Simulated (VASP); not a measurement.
Input of a VASP 6.6.1 run:

INCAR

```
ALGO = Fast
EDIFF = 1E-7
ENCUT = 520
GGA = PE
ISIF = 2
ISMEAR = 0
LASPH = T
LCHARG = F
LREAL = F
LWAVE = F
NBANDS = 36
NELM = 100
PREC = Accurate
SIGMA = 0.02
```

File KPOINTS:

```
k-points
0
Gamma
  9 9 2
```

POSCAR

```
Mg3SeS2
1.0
    4.1206851744      0.0000000000      0.0000000000
   -2.0603425872      3.5686180420      0.0000000000
    0.0000000000      0.0000000000     19.8488957071
Mg S Se
6 4 2
Direct
    0.6666666667      0.3333333333      0.1713878431
    0.3333333333      0.6666666667      0.3325550728
    0.6666666667      0.3333333333      0.4937411143
    0.3333333333      0.6666666667      0.6547892376
    0.6666666667      0.3333333333      0.8323544418
    0.3333333333      0.6666666667      1.0100576180
    0.3333333333      0.6666666667      0.1345268722
    0.6666666667      0.3333333333      0.2957804254
    0.3333333333      0.6666666667      0.4569577666
    0.6666666667      0.3333333333      0.6181541360
    0.3333333333      0.6666666667      0.7860804887
    0.6666666667      0.3333333333      0.9636129834
```

Potentials or basis: VASP PAW PBE potentials, release 64 (Mg, S, Se).

Run with:

```sh
$ cat potpaw_PBE.64/Mg/POTCAR potpaw_PBE.64/S/POTCAR potpaw_PBE.64/Se/POTCAR > POTCAR
$ mpirun -np 1 vasp_std > vasp.out
```

Q: Predict the pressure.

A: -0.1 GPa.

Q: Predict the largest force.

A: 0.005 eV/Å.

Q: Predict the band gap on the k mesh.

A: 2.70 eV, direct.

Forces on the atoms (eV/Å):
```
Mg   0.000  0.000  0.003
Mg   0.000  0.000  0.003
Mg   0.000  0.000  0.003
Mg   0.000  0.000 -0.003
Mg   0.000  0.000 -0.001
Mg   0.000  0.000  0.005
S    0.000  0.000 -0.001
S    0.000  0.000 -0.003
S    0.000  0.000 -0.003
S    0.000  0.000 -0.002
Se   0.000  0.000 -0.001
Se   0.000  0.000 -0.001
```

Caveat: an odd mesh through Γ misses points on the zone boundary, where band edges often lie.

The PBE single point behind this (12 atoms in its input) took 9 min of wall time on one MPI rank of AMD EPYC 7R13 (Zen 3). The host was shared with other jobs.
